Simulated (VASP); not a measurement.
# MnZn (P-6m2) in VASP: single point with PBEsol

Aim: the single point of MnZn with PBEsol.

Everything below comes from runs of VASP 6.6.1. Logs are shortened: lines on timing, memory, paths and dates and some standing lists are left out, and cuts for length are marked.

### Step 1. The cell of the first run

It takes space group P-6m2 (No. 187, hexagonal). The conventional cell has a = 2.641 Å, b = 2.641 Å, c = 4.489 Å, α = 90.00°, β = 90.00°, γ = 120.00°. Mn (site symmetry -6m2) has 6 Mn at 2.64 Å and 6 Zn at 2.71 Å within 3.5 Å. Zn (site symmetry -6m2) has 6 Zn at 2.64 Å and 6 Mn at 2.71 Å within 3.5 Å.

### Step 2. Single point, PBEsol, collinear spin, ferromagnetic start

File INCAR:

```
PREC = Accurate
ENCUT = 520
EDIFF = 1E-7
ISMEAR = -1
SIGMA = 0.1
LREAL = False
LASPH = True
NELM = 150
ALGO = Normal
ISIF = 2
LWAVE = False
LCHARG = False
ISPIN = 2
MAGMOM = 4 0
LORBIT = 11
LMAXMIX = 4
GGA = PS
NBANDS = 24
```

File KPOINTS:

```
Automatic mesh
0
Gamma
  15 15 8
```

File POSCAR:

```
MnZn
1.0
    2.6414920000      0.0000000000      0.0000000000
   -1.3207460000      2.2875990000      0.0000000000
    0.0000000000      0.0000000000      4.4889679800
Mn Zn
1 1
Direct
    0.6666666667      0.3333333333      0.5000000000
    0.3333333333      0.6666666667      0.0000000000
```

Potentials or basis: VASP PAW PBE potentials, release 64 (Mn_pv, Zn).

Started as:

```
$ cat potpaw_PBE.64/Mn_pv/POTCAR potpaw_PBE.64/Zn/POTCAR > POTCAR
$ mpirun -np 1 vasp_std > vasp.out
```

OUTCAR:

```text
PREC = Accurate
   ENCUT = 520
   EDIFF = 1E-7
   ISMEAR = -1
   LREAL = False
   LASPH = True
   NELM = 150
   ISIF = 2
   ISPIN = 2
   LORBIT = 11
   GGA = PS

 ion  position               nearest neighbor table
   1  0.667  0.333  0.500-   2 2.71   2 2.71   2 2.71   2 2.71   2 2.71   2 2.71
   2  0.333  0.667  0.000-   1 2.71   1 2.71   1 2.71   1 2.71   1 2.71   1 2.71

  LATTYP: Found a hexagonal cell.
 ALAT       =     2.6414920000
 C/A-ratio  =     1.6994062371

  Lattice vectors:

 A1 = (   2.6414920000,   0.0000000000,   0.0000000000)
 A2 = (  -1.3207460000,   2.2875990000,   0.0000000000)
 A3 = (   0.0000000000,   0.0000000000,   4.4889679800)

Analysis of symmetry for initial positions (statically):
=====================================================================
 Subroutine PRICEL returns:
 Original cell was already a primitive cell.

 Routine SETGRP: Setting up the symmetry group for a
 hexagonal supercell.

 Subroutine GETGRP returns: Found 12 space group operations
 (whereof 12 operations were pure point group operations)
 out of a pool of 24 trial point group operations.

The static configuration has the point symmetry D_3h.

Analysis of symmetry for dynamics (positions and initial velocities):
=====================================================================
 Subroutine PRICEL returns:
 Original cell was already a primitive cell.

 Routine SETGRP: Setting up the symmetry group for a
 hexagonal supercell.

 Subroutine GETGRP returns: Found 12 space group operations
 (whereof 12 operations were pure point group operations)
 out of a pool of 24 trial point group operations.

The dynamic configuration has the point symmetry D_3h.

Analysis of structural, dynamic, and magnetic symmetry:
=====================================================================
 Subroutine PRICEL returns:
 Original cell was already a primitive cell.

 Routine SETGRP: Setting up the symmetry group for a
 hexagonal supercell.

 Subroutine GETGRP returns: Found 12 space group operations
 (whereof 12 operations were pure point group operations)
 out of a pool of 24 trial point group operations.

The overall configuration has the point symmetry D_3h.

 Subroutine INISYM returns: Found 12 space group operations
 (whereof 12 operations are pure point group operations),
 and found     1 'primitive' translations

----------------------------------------------------------------------------------------

                                     Primitive cell

  volume of cell :      27.1254

  direct lattice vectors                    reciprocal lattice vectors
     2.641492000  0.000000000  0.000000000     0.378573927  0.218569776  0.000000000
    -1.320746000  2.287599000  0.000000000     0.000000000  0.437139551  0.000000000
     0.000000000  0.000000000  4.488967980     0.000000000  0.000000000  0.222768352

  length of vectors
     2.641492000  2.641491848  4.488967980     0.437139526  0.437139551  0.222768352

  position of ions in fractional coordinates (direct lattice)
     0.666666667  0.333333333  0.500000000
     0.333333333  0.666666667  0.000000000

  ion indices of the primitive-cell ions
   primitive index   ion index
                 1           1
                 2           2

----------------------------------------------------------------------------------------

 KPOINTS: Automatic mesh

Automatic generation of k-mesh.
 Grid dimensions read from file:
 generate k-points for:   15   15    8

 Generating k-lattice:

  Cartesian coordinates                     Fractional coordinates (reciprocal lattice)
     0.025238262  0.014571318  0.000000000     0.066666667  0.000000000  0.000000000
     0.000000000  0.029142637  0.000000000     0.000000000  0.066666667  0.000000000
     0.000000000  0.000000000  0.027846044     0.000000000  0.000000000  0.125000000

  Length of vectors
     0.029142635  0.029142637  0.027846044

  Shift w.r.t. Gamma in fractional coordinates (k-lattice)
     0.000000000  0.000000000  0.000000000

 Subroutine IBZKPT returns following result:
 ===========================================

 Found    135 irreducible k-points:

 Following reciprocal coordinates:
            Coordinates               Weight
  0.000000  0.000000  0.000000      1.000000
  0.066667  0.000000  0.000000      6.000000
  0.133333  0.000000  0.000000      6.000000
  0.200000  0.000000  0.000000      6.000000
  0.266667  0.000000  0.000000      6.000000
  0.333333  0.000000  0.000000      6.000000
[... 16 lines left out ...]
  0.333333  0.200000  0.000000     12.000000
  0.400000  0.200000  0.000000      6.000000
 [... further k-points ...]
   k-points           NKPTS =    135   k-points in BZ     NKDIM =    135   number of bands    NBANDS=     24
   number of dos      NEDOS =    301   number of ions     NIONS =      2
   total plane-waves  NPLWV =  14400
   dimension x,y,z NGX =    20 NGY =   20 NGZ =   36
   dimension x,y,z NGXF=    40 NGYF=   40 NGZF=   72
   ions per type =               1   1
   NGX,Y,Z   is equivalent  to a cutoff of  12.59, 12.59, 13.33 a.u.
   NGXF,Y,Z  is equivalent  to a cutoff of  25.17, 25.17, 26.66 a.u.
 SYSTEM =  unknown system
   PREC   = accura    normal or accurate (medium, high low for compatibility)
   ISTART =      0    job   : 0-new  1-cont  2-samecut
   ICHARG =      2    charge: 1-file 2-atom 10-const
   ISPIN  =      2    spin polarized calculation?
   LNONCOLLINEAR =      F non collinear calculations
   LSORBIT =      F    spin-orbit coupling
   LASPH  =      T    aspherical Exc in radial PAW
   ENCUT  =  520.0 eV  38.22 Ry    6.18 a.u.   4.91  4.91  8.35*2*pi/ulx,y,z
   NELM   =    150;   NELMIN=  2; NELMDL= -5     # of ELM steps
   EDIFF  = 0.1E-06   stopping-criterion for ELM
   LREAL  =      F    real-space projection
   EDIFFG = 0.1E-05   stopping-criterion for IOM
   NSW    =      0    number of steps for IOM
   IBRION =     -1    ionic relax: 0-MD 1-quasi-New 2-CG
   NFREE  =      0    steps in history (QN), initial steepest desc. (CG)
   ISIF   =      2    stress and relaxation
   ISYM   =      2    0-nonsym 1-usesym 2-fastsym
   POTIM  = 0.5000    time-step for ionic-motion
   TEBEG  =    0.0;   TEEND  =   0.0 temperature during run
   PSTRESS=    0.0 pullay stress
   NELECT =      25.0000    total number of electrons
   NUPDOWN=      -1.0000    fix difference up-down
   EMIN   =  10.00;   EMAX   =-10.00  energy-range for DOS
   EFERMI =   0.00;   METHOD = LEGACY
   ISMEAR =    -1;   SIGMA  =   0.10  broadening in eV -4-tet -1-fermi 0-gaus
   EFERMI_NEDOS =   21; number of points for ismear=-14 and -15
   IALGO  =     38    algorithm
   IMIX   =      4    mixing-type and parameters
     AMIX     =   0.40;   BMIX     =  1.00
     AMIX_MAG =   1.60;   BMIX_MAG =  1.00
  volume/ion in A,a.u.               =      13.56        91.53
  Fermi-wavevector in a.u.,A,eV,Ry     =   1.593173  3.010660 34.534309  2.538200
  Thomas-Fermi vector in A             =   2.691444
   LORBIT       =     11    0 simple, 1 ext, 2 COOP (PROOUT), +10 PAW based schemes
   GGA     = PS    functional components
   LHFCALC =     F    Hartree Fock is set to
   AEXX    =    0.0000 exact exchange contribution
   IVDW    =     0    specifies the selected vdW correction
   LEPSILON=     F    determine dielectric tensor
   LRPA    =     F    only Hartree local field effects (RPA)
 spin polarized calculation
  energy-cutoff  :      520.00
  volume of cell :       27.13
 maximum number of plane-waves:       756
 NGX is ok and might be reduce to    20
   NGX =  9   NGY =  9   NGZ = 17

 number of electron      25.0000029 magnetization       2.4899569

 Free energy of the ion-electron system (eV)
  ---------------------------------------------------
  ext. energy  EPLUGINS =         0.00000000
  ---------------------------------------------------
  free energy    TOTEN  =       -10.85575889 eV

  energy without entropy =      -10.79138942  energy(sigma->0) =      -10.82357416

 E-fermi :   5.4426     XC(G=0): -12.5322

 val. band max:        5.4413156754   @ k =   0.2667   0.2667   0.5000
 cond. band min:       5.4477796656   @ k =   0.3333   0.2000   0.1250
 fundamental gap:      0.0064639902
 Fermi energy:         5.4425729611

 spin component 1

 k-point     1 :       0.0000    0.0000    0.0000
  band No.  band energies     occupation
      1     -43.3317      1.00000
      2     -43.0538      1.00000
      3     -43.0538      1.00000
      4      -4.1999      1.00000
      5      -2.2564      1.00000
      6      -1.8407      1.00000
[... 16 lines left out ...]
     23      27.0379      0.00000
     24      29.6177      0.00000
[... 598 lines left out ...]
      2     -43.2861      1.00000
      3     -43.1913      1.00000
      4      -2.2578      1.00000
      5      -2.0313      1.00000
      6      -1.6627      1.00000
[... 16 lines left out ...]
     23      28.9785      0.00000
     24      33.1503      0.00000

 [... further k-points ...]

 spin component 2

 k-point     1 :       0.0000    0.0000    0.0000
  band No.  band energies     occupation
      1     -40.5593      1.00000
      2     -40.5593      1.00000
      3     -40.4975      1.00000
      4      -4.0980      1.00000
      5      -2.2015      1.00000
      6      -1.8443      1.00000
[... 16 lines left out ...]
     23      27.0833      0.00000
     24      30.0519      0.00000
[... 598 lines left out ...]
      2     -40.7094      1.00000
      3     -40.4457      1.00000
      4      -2.2562      1.00000
      5      -2.0104      1.00000
      6      -1.6466      1.00000
[... 16 lines left out ...]
     23      29.1753      0.00000
     24      33.3827      0.00000

 [... further k-points ...]

------------------------ aborting loop because EDIFF is reached ----------------------------------------

  FORCE on cell =-STRESS in cart. coord.  units (eV):
  Direction    XX          YY          ZZ          XY          YZ          ZX
  --------------------------------------------------------------------------------------
  -------------------------------------------------------------------------------------
  Total       -1.3901538     -1.3901536     -1.9120970      0.0000000      0.0000000      0.0000000
  in kB      -82.1103161    -82.1103035   -112.9392215      0.0000000      0.0000000      0.0000000
  external PRESSURE =     -92.3866137 kB  Pullay stress =       0.0000000 kB

 VOLUME and BASIS-vectors are now :
 -----------------------------------------------------------------------------
  energy-cutoff  :      520.00
  volume of cell :       27.13
      direct lattice vectors                 reciprocal lattice vectors
     2.641492000  0.000000000  0.000000000     0.378573927  0.218569776  0.000000000
    -1.320746000  2.287599000  0.000000000     0.000000000  0.437139551  0.000000000
     0.000000000  0.000000000  4.488967980     0.000000000  0.000000000  0.222768352

 POSITION                                       TOTAL-FORCE (eV/Angst)
 -----------------------------------------------------------------------------------
      1.32075      0.76253      2.24448         0.000000      0.000000      0.000000
     -0.00000      1.52507      0.00000        -0.000000     -0.000000      0.000000
 -----------------------------------------------------------------------------------
    total drift:                               -0.000003      0.000001      0.000000

  FREE ENERGIE OF THE ION-ELECTRON SYSTEM (eV)
  ---------------------------------------------------
  free  energy   TOTEN  =       -10.8557588936 eV

  energy  without entropy=      -10.7913894171  energy(sigma->0) =      -10.82357416

 total charge

# of ion       s       p       d       tot
------------------------------------------
    1        0.330   6.255   5.055  11.640
    2        0.614   0.530   9.724  10.868
--------------------------------------------------
tot          0.944   6.785  14.778  22.507

 magnetization (x)

# of ion       s       p       d       tot
------------------------------------------
    1        0.002   0.017   2.451   2.471
    2       -0.026  -0.034   0.015  -0.046
--------------------------------------------------
tot         -0.025  -0.017   2.466   2.424
```

Wall time 2.1 min (1 thread of AMD EPYC 7R13 (Zen 3), shared host); peak memory 0.22 GiB.

Results:

```yaml
Free_energy: -10.8558 eV
Pressure: -9.2 GPa
Net_moment: 2.49 μB per cell
Site_moments: Mn +2.47; Zn -0.05 μB
Valence_electrons_inside_the_program's_atomic_spheres: Mn 11.64; Zn 10.87
```

Caveat: the cell stands under tension; the PAW data sets were made with another functional, which shifts forces and pressure a little.
